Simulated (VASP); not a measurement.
# TiHg (P4/mmm) in VASP: single point with r2SCAN

Aim: the single point of TiHg with r2SCAN.

Program: VASP 6.6.1. These are calculated values, not measurements. Logs are shortened: lines on timing, memory, paths and dates and some standing lists are left out, and cuts for length are marked.

### Step 1. The cell of the first run

Symmetry: P4/mmm, No. 123, tetragonal system. Conventional cell: a = 3.009 Å, b = 3.009 Å, c = 4.041 Å, α = 90.00°, β = 90.00°, γ = 90.00°. Ti (site symmetry 4/mmm) has 8 Hg at 2.93 Å and 4 Ti at 3.01 Å within 3.9 Å. Within 3.9 Å of Hg (site symmetry 4/mmm) lie 8 Ti at 2.93 Å and 4 Hg at 3.01 Å.

### Step 2. Single point, r2SCAN

The input, POSCAR:

```
TiHg
1.0
    3.0090000000      0.0000000000      0.0000000000
    0.0000000000      3.0090000000      0.0000000000
    0.0000000000      0.0000000000      4.0410000000
Ti Hg
1 1
Direct
    0.5000000000      0.5000000000      0.5000000000
    0.0000000000      0.0000000000      0.0000000000
```

The input, INCAR.step1:

```
PREC = Accurate ; ENCUT = 520
ISMEAR = 0 ; SIGMA = 0.15
LREAL = F ; LASPH = T
NELM = 100 ; NBANDS = 19
GGA = PE ; ALGO = Normal
EDIFF = 1E-4 ; LWAVE = T
LCHARG = F
```

The input, INCAR.step2:

```
PREC = Accurate ; ENCUT = 520
EDIFF = 1E-7 ; ISMEAR = 0
SIGMA = 0.15 ; LREAL = F
LASPH = T ; NELM = 100
ALGO = Normal ; ISIF = 2
LWAVE = F ; LCHARG = F
METAGGA = R2SCAN ; LMIXTAU = T
NBANDS = 19 ; ISTART = 1
```

The input, KPOINTS:

```
regular mesh
0
Gamma
  16 16 12
```

Potentials or basis: VASP PAW PBE potentials, release 64 (Ti_sv, Hg).

The run is started by

```sh
$ cat potpaw_PBE.64/Ti_sv/POTCAR potpaw_PBE.64/Hg/POTCAR > POTCAR
$ cp INCAR.step1 INCAR
$ mpirun -np 1 vasp_std > vasp.out
$ cp INCAR.step2 INCAR
$ mpirun -np 1 vasp_std > vasp.out
```

OUTCAR:

```text
PREC = Accurate
   ENCUT = 520
   EDIFF = 1E-7
   ISMEAR = 0
   LREAL = F
   LASPH = T
   NELM = 100
   ISIF = 2
   METAGGA = R2SCAN
   ISTART = 1

 ion  position               nearest neighbor table
   1  0.500  0.500  0.500-   2 2.93   2 2.93   2 2.93   2 2.93   2 2.93   2 2.93   2 2.93   2 2.93

   2  0.000  0.000  0.000-   1 2.93   1 2.93   1 2.93   1 2.93   1 2.93   1 2.93   1 2.93   1 2.93

  LATTYP: Found a simple tetragonal cell.
 ALAT       =     3.0090000000
 C/A-ratio  =     1.3429710867

  Lattice vectors:

 A1 = (   3.0090000000,   0.0000000000,   0.0000000000)
 A2 = (   0.0000000000,   3.0090000000,   0.0000000000)
 A3 = (   0.0000000000,   0.0000000000,   4.0410000000)

Analysis of symmetry for initial positions (statically):
=====================================================================
 Subroutine PRICEL returns:
 Original cell was already a primitive cell.

 Routine SETGRP: Setting up the symmetry group for a
 simple tetragonal supercell.

 Subroutine GETGRP returns: Found 16 space group operations
 (whereof 16 operations were pure point group operations)
 out of a pool of 16 trial point group operations.

The static configuration has the point symmetry D_4h.

Analysis of symmetry for dynamics (positions and initial velocities):
=====================================================================
 Subroutine PRICEL returns:
 Original cell was already a primitive cell.

 Routine SETGRP: Setting up the symmetry group for a
 simple tetragonal supercell.

 Subroutine GETGRP returns: Found 16 space group operations
 (whereof 16 operations were pure point group operations)
 out of a pool of 16 trial point group operations.

The dynamic configuration has the point symmetry D_4h.

 Subroutine INISYM returns: Found 16 space group operations
 (whereof 16 operations are pure point group operations),
 and found     1 'primitive' translations

----------------------------------------------------------------------------------------

                                     Primitive cell

  volume of cell :      36.5875

  direct lattice vectors                    reciprocal lattice vectors
     3.009000000  0.000000000  0.000000000     0.332336324  0.000000000  0.000000000
     0.000000000  3.009000000  0.000000000     0.000000000  0.332336324  0.000000000
     0.000000000  0.000000000  4.041000000     0.000000000  0.000000000  0.247463499

  length of vectors
     3.009000000  3.009000000  4.041000000     0.332336324  0.332336324  0.247463499

  position of ions in fractional coordinates (direct lattice)
     0.500000000  0.500000000  0.500000000
     0.000000000  0.000000000  0.000000000

  ion indices of the primitive-cell ions
   primitive index   ion index
                 1           1
                 2           2

----------------------------------------------------------------------------------------

 KPOINTS: regular mesh

Automatic generation of k-mesh.
 Grid dimensions read from file:
 generate k-points for:   16   16   12

 Generating k-lattice:

  Cartesian coordinates                     Fractional coordinates (reciprocal lattice)
     0.020771020  0.000000000  0.000000000     0.062500000  0.000000000  0.000000000
     0.000000000  0.020771020  0.000000000     0.000000000  0.062500000  0.000000000
     0.000000000  0.000000000  0.020621958     0.000000000  0.000000000  0.083333333

  Length of vectors
     0.020771020  0.020771020  0.020621958

  Shift w.r.t. Gamma in fractional coordinates (k-lattice)
     0.000000000  0.000000000  0.000000000

 Subroutine IBZKPT returns following result:
 ===========================================

 Found    315 irreducible k-points:

 Following reciprocal coordinates:
            Coordinates               Weight
  0.000000  0.000000  0.000000      1.000000
  0.062500  0.000000  0.000000      4.000000
  0.125000  0.000000  0.000000      4.000000
  0.187500  0.000000  0.000000      4.000000
  0.250000  0.000000  0.000000      4.000000
  0.312500  0.000000  0.000000      4.000000
[... 16 lines left out ...]
  0.437500  0.125000  0.000000      8.000000
  0.500000  0.125000  0.000000      4.000000
 [... further k-points ...]
   k-points           NKPTS =    315   k-points in BZ     NKDIM =    315   number of bands    NBANDS=     19
   number of dos      NEDOS =    301   number of ions     NIONS =      2
   total plane-waves  NPLWV =  17280
   dimension x,y,z NGX =    24 NGY =   24 NGZ =   30
   dimension x,y,z NGXF=    48 NGYF=   48 NGZF=   60
   ions per type =               1   1
   NGX,Y,Z   is equivalent  to a cutoff of  13.26, 13.26, 12.34 a.u.
   NGXF,Y,Z  is equivalent  to a cutoff of  26.52, 26.52, 24.68 a.u.
 SYSTEM =  unknown system
   PREC   = accura    normal or accurate (medium, high low for compatibility)
   ISTART =      1    job   : 0-new  1-cont  2-samecut
   ICHARG =      0    charge: 1-file 2-atom 10-const
   ISPIN  =      1    spin polarized calculation?
   LNONCOLLINEAR =      F non collinear calculations
   LSORBIT =      F    spin-orbit coupling
   LASPH  =      T    aspherical Exc in radial PAW
   ENCUT  =  520.0 eV  38.22 Ry    6.18 a.u.   5.59  5.59  7.51*2*pi/ulx,y,z
   NELM   =    100;   NELMIN=  2; NELMDL=  0     # of ELM steps
   EDIFF  = 0.1E-06   stopping-criterion for ELM
   LREAL  =      F    real-space projection
   EDIFFG = 0.1E-05   stopping-criterion for IOM
   NSW    =      0    number of steps for IOM
   IBRION =     -1    ionic relax: 0-MD 1-quasi-New 2-CG
   NFREE  =      0    steps in history (QN), initial steepest desc. (CG)
   ISIF   =      2    stress and relaxation
   ISYM   =      2    0-nonsym 1-usesym 2-fastsym
   POTIM  = 0.5000    time-step for ionic-motion
   TEBEG  =    0.0;   TEEND  =   0.0 temperature during run
   PSTRESS=    0.0 pullay stress
   NELECT =      24.0000    total number of electrons
   NUPDOWN=      -1.0000    fix difference up-down
   EMIN   =  10.00;   EMAX   =-10.00  energy-range for DOS
   EFERMI =   0.00;   METHOD = LEGACY
   ISMEAR =     0;   SIGMA  =   0.15  broadening in eV -4-tet -1-fermi 0-gaus
   EFERMI_NEDOS =   21; number of points for ismear=-14 and -15
   IALGO  =     38    algorithm
   IMIX   =      4    mixing-type and parameters
     AMIX     =   0.40;   BMIX     =  1.00
     AMIX_MAG =   1.60;   BMIX_MAG =  1.00
  volume/ion in A,a.u.               =      18.29       123.45
  Fermi-wavevector in a.u.,A,eV,Ry     =   1.422441  2.688023 27.529178  2.023338
  Thomas-Fermi vector in A             =   2.543144
   LORBIT       =      0    0 simple, 1 ext, 2 COOP (PROOUT), +10 PAW based schemes
   METAGGA = R2SCAN    functional components
   LHFCALC =     F    Hartree Fock is set to
   AEXX    =    0.0000 exact exchange contribution
   IVDW    =     0    specifies the selected vdW correction
   LEPSILON=     F    determine dielectric tensor
   LRPA    =     F    only Hartree local field effects (RPA)
 non-spin polarized calculation
 Gauss-broadening in eV      SIGMA  =   0.15
  energy-cutoff  :      520.00
  volume of cell :       36.59
 maximum number of plane-waves:      1015
 NGX is ok and might be reduce to    24
   NGX = 11   NGY = 11   NGZ = 15

 number of electron      24.0000000 magnetization

 Free energy of the ion-electron system (eV)
  ---------------------------------------------------
  ext. energy  EPLUGINS =         0.00000000
  ---------------------------------------------------
  free energy    TOTEN  =       -62.41818509 eV

  energy without entropy =      -62.38938426  energy(sigma->0) =      -62.40378467

 E-fermi :   6.4262     XC(G=0): -12.7466

 val. band max:        6.4236063862   @ k =   0.1875   0.1875   0.3333
 cond. band min:       6.4271282210   @ k =   0.1875   0.0000   0.0000
 fundamental gap:      0.0035218348
 Fermi energy:         6.4262193532

 k-point     1 :       0.0000    0.0000    0.0000
  band No.  band energies     occupation
      1     -53.0559      2.00000
      2     -28.4486      2.00000
      3     -28.0384      2.00000
      4     -28.0384      2.00000
      5      -3.4482      2.00000
      6      -2.6160      2.00000
[... 11 lines left out ...]
     18      15.4964      0.00000
     19      15.4964      0.00000

 k-point     2 :       0.0625    0.0000    0.0000
  band No.  band energies     occupation
      1     -53.0548      2.00000
      2     -28.4476      2.00000
      3     -28.0491      2.00000
      4     -28.0376      2.00000
      5      -3.3636      2.00000
      6      -2.5781      2.00000
[... 11 lines left out ...]
     18      15.1319      0.00000
     19      15.6588      0.00000

 k-point     3 :       0.1250    0.0000    0.0000
  band No.  band energies     occupation
      1     -53.0516      2.00000
      2     -28.4447      2.00000
      3     -28.0795      2.00000
      4     -28.0351      2.00000
      5      -3.1337      2.00000
      6      -2.4475      2.00000
[... 11 lines left out ...]
     18      14.7311      0.00000
     19      16.1242      0.00000

 k-point     4 :       0.1875    0.0000    0.0000
  band No.  band energies     occupation
      1     -53.0470      2.00000
      2     -28.4404      2.00000
      3     -28.1247      2.00000
      4     -28.0315      2.00000
      5      -2.8552      2.00000
      6      -2.1473      2.00000
[... 11 lines left out ...]
     18      14.5876      0.00000
     19      16.8417      0.00000

 k-point     5 :       0.2500    0.0000    0.0000
  band No.  band energies     occupation
      1     -53.0415      2.00000
      2     -28.4353      2.00000
      3     -28.1777      2.00000
      4     -28.0272      2.00000
      5      -2.6489      2.00000
      6      -1.7956      2.00000
[... 11 lines left out ...]
     18      14.5179      0.00000
     19      17.7564      0.00000
[... 334 lines left out ...]
      2     -28.4258      2.00000
      3     -28.2254      2.00000
      4     -28.0622      2.00000
      5      -2.1844      2.00000
      6      -1.6371      2.00000
[... 11 lines left out ...]
     18      14.3650      0.00000
     19      16.5990      0.00000

 k-point    22 :       0.3750    0.1250    0.0000
  band No.  band energies     occupation
      1     -53.0272      2.00000
      2     -28.4214      2.00000
      3     -28.2694      2.00000
      4     -28.0582      2.00000
      5      -2.0970      2.00000
      6      -1.7801      2.00000
[... 11 lines left out ...]
     18      14.5297      0.00000
     19      17.3725      0.00000

 k-point    23 :       0.4375    0.1250    0.0000
  band No.  band energies     occupation
      1     -53.0241      2.00000
      2     -28.4184      2.00000
      3     -28.2986      2.00000
      4     -28.0555      2.00000
      5      -2.0376      2.00000
      6      -1.8726      2.00000
[... 11 lines left out ...]
     18      14.9284      0.00000
     19      17.6615      0.00000

 k-point    24 :       0.5000    0.1250    0.0000
  band No.  band energies     occupation
      1     -53.0230      2.00000
      2     -28.4173      2.00000
      3     -28.3088      2.00000
      4     -28.0546      2.00000
      5      -2.0158      2.00000
      6      -1.9045      2.00000
[... 11 lines left out ...]
     18      15.6916      0.00000
     19      16.8541      0.00000

 [... further k-points ...]
[... 5 lines left out ...]
  --------------------------------------------------------------------------------------
  -------------------------------------------------------------------------------------
  Total        0.1468275      0.1468275      0.3962588      0.0000000      0.0000000      0.0000000
  in kB        6.4296133      6.4296133     17.3522683      0.0000000      0.0000000      0.0000000
  external PRESSURE =      10.0704983 kB  Pullay stress =       0.0000000 kB

 VOLUME and BASIS-vectors are now :
 -----------------------------------------------------------------------------
  energy-cutoff  :      520.00
  volume of cell :       36.59
      direct lattice vectors                 reciprocal lattice vectors
     3.009000000  0.000000000  0.000000000     0.332336324  0.000000000  0.000000000
     0.000000000  3.009000000  0.000000000     0.000000000  0.332336324  0.000000000
     0.000000000  0.000000000  4.041000000     0.000000000  0.000000000  0.247463499

 POSITION                                       TOTAL-FORCE (eV/Angst)
 -----------------------------------------------------------------------------------
      1.50450      1.50450      2.02050         0.000000      0.000000      0.000000
      0.00000      0.00000      0.00000         0.000000      0.000000      0.000000
 -----------------------------------------------------------------------------------
    total drift:                                0.000000      0.000000     -0.000000

  FREE ENERGIE OF THE ION-ELECTRON SYSTEM (eV)
  ---------------------------------------------------
  free  energy   TOTEN  =       -62.4181850899 eV

  energy  without entropy=      -62.3893842588  energy(sigma->0) =      -62.40378467
```

Wall time 22 min (1 thread of Oxide Virtual Turin-like, shared host); peak memory 0.3 GiB.

What came out:

```
Free energy            : -62.4182 eV
Pressure               : 1.0 GPa
Band gap on the k mesh : zero (band 12 reaches 7.09 eV, above the bottom of band 13 at 6.04 eV)
```

Stress tensor (GPa, compression positive):
```
0.64 0.00 0.00
0.00 0.64 0.00
0.00 0.00 1.74
```

Levels at points of the mesh, in eV from the Fermi level:
```csv
k point,band 10,band 11,band 12,band 13,band 14,band 15
"(0.00, 0.00, 0.00)",-6.93,-0.53,-0.25,1.19,2.08,2.08
"(0.50, 0.00, 0.00)",-3.93,-3.79,-1.08,-0.38,1.46,1.89
"(0.50, 0.50, 0.00)",-2.22,0.16,0.16,1.27,1.27,1.56
"(0.00, 0.00, 0.50)",-6.82,-4.98,-0.82,0.92,1.33,1.33
"(0.50, 0.00, 0.50)",-3.84,-1.84,-1.01,-0.28,1.94,2.11
"(0.50, 0.50, 0.50)",-2.09,-1.78,-1.78,1.28,1.82,3.26
```

Caveat: the PAW data sets were made with another functional, which shifts forces and pressure a little; spin-orbit coupling is left out, which moves the levels of the heavy elements.
